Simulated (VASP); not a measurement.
## TaRh3: relaxation of cell and atoms with PBEsol

Crystal: TaRh3.

```xyz
4
Lattice="3.8600 0.0000 0.0000 0.0000 3.8600 0.0000 0.0000 0.0000 3.8600" Properties=species:S:1:pos:R:3 pbc="T T T"
Ta    0.0000    0.0000    0.0000
Rh    0.0000    1.9300    1.9300
Rh    1.9300    0.0000    1.9300
Rh    1.9300    1.9300    0.0000
```

```yaml
Program: VASP 6.6.1
Task: relaxation of cell and atoms
Functional: PBEsol
Potentials_or_basis: VASP PAW PBE potentials, release 64 (Ta_pv, Rh_pv)
Cutoff: 600 eV
k_mesh: 12 × 12 × 12
Occupations: methfessel-paxton, width 0.1 eV
Spin: no spin polarisation
Dipole_correction: no
Further_INCAR_settings: ALGO = Fast; EDIFF = 1e-07; IBRION = 2; EDIFFG = -0.01; NSW = 80; ISIF = 3
```

```
Relaxed volume                         : 14.22 Å³/atom
Relaxed cell                           : a = 3.846 Å, b = 3.846 Å, c = 3.846 Å, α = 90.00°, β = 90.00°, γ = 90.00°
Space group after relaxing (to 0.05 Å) : Pm-3m (No. 221)
Energy gained by relaxing              : 1.5 meV/atom
Ionic steps                            : 3
Pressure after relaxing                : 0.0 GPa
Band gap on the k mesh                 : none (metal or under the smearing width)
```

The path:
```
step  energy change (eV)  largest force (eV/Å)  pressure (GPa)  volume (Å³)
   1              0.0000                0.0000           -3.12        57.51
   2              0.0420                0.0000            9.50        55.22
   3             -0.0061                0.0000           -0.02        56.90
```

Final structure:
```
Ta Rh
1.0
     3.84620    0.00000    0.00000
     0.00000    3.84620    0.00000
     0.00000    0.00000    3.84620
Ta Rh
1 3
Direct
  0.00000 0.00000 0.00000
  0.00000 0.50000 0.50000
  0.50000 0.00000 0.50000
  0.50000 0.50000 0.00000
```

Levels at points of the mesh, in eV from the Fermi level:
```tsv
k point	band 24	band 25	band 26	band 27	band 28	band 29	band 30	band 31	band 32	band 33
(0.00, 0.00, 0.00)	-0.53	0.47	1.01	1.01	1.01	3.21	3.21	3.33	3.33	3.33
(0.50, 0.00, 0.00)	-1.52	-1.44	-1.44	-1.31	-0.20	0.75	0.75	1.01	1.65	2.12
(0.50, 0.50, 0.00)	-2.43	-1.96	-1.78	-1.78	-1.23	-1.01	1.41	1.41	1.71	3.04
(0.50, 0.50, 0.50)	-2.30	0.56	0.56	0.56	0.68	0.84	0.84	0.84	2.85	2.85
```

Run time: 3 min on 1 thread of Intel(R) Xeon(R) 6975P-C (Granite Rapids), on a shared host, peak memory 0.31 GiB.

Caveat: the PAW data sets were made with another functional, which shifts forces and pressure a little. Spin-orbit coupling is left out, which matters for the levels of Ta.
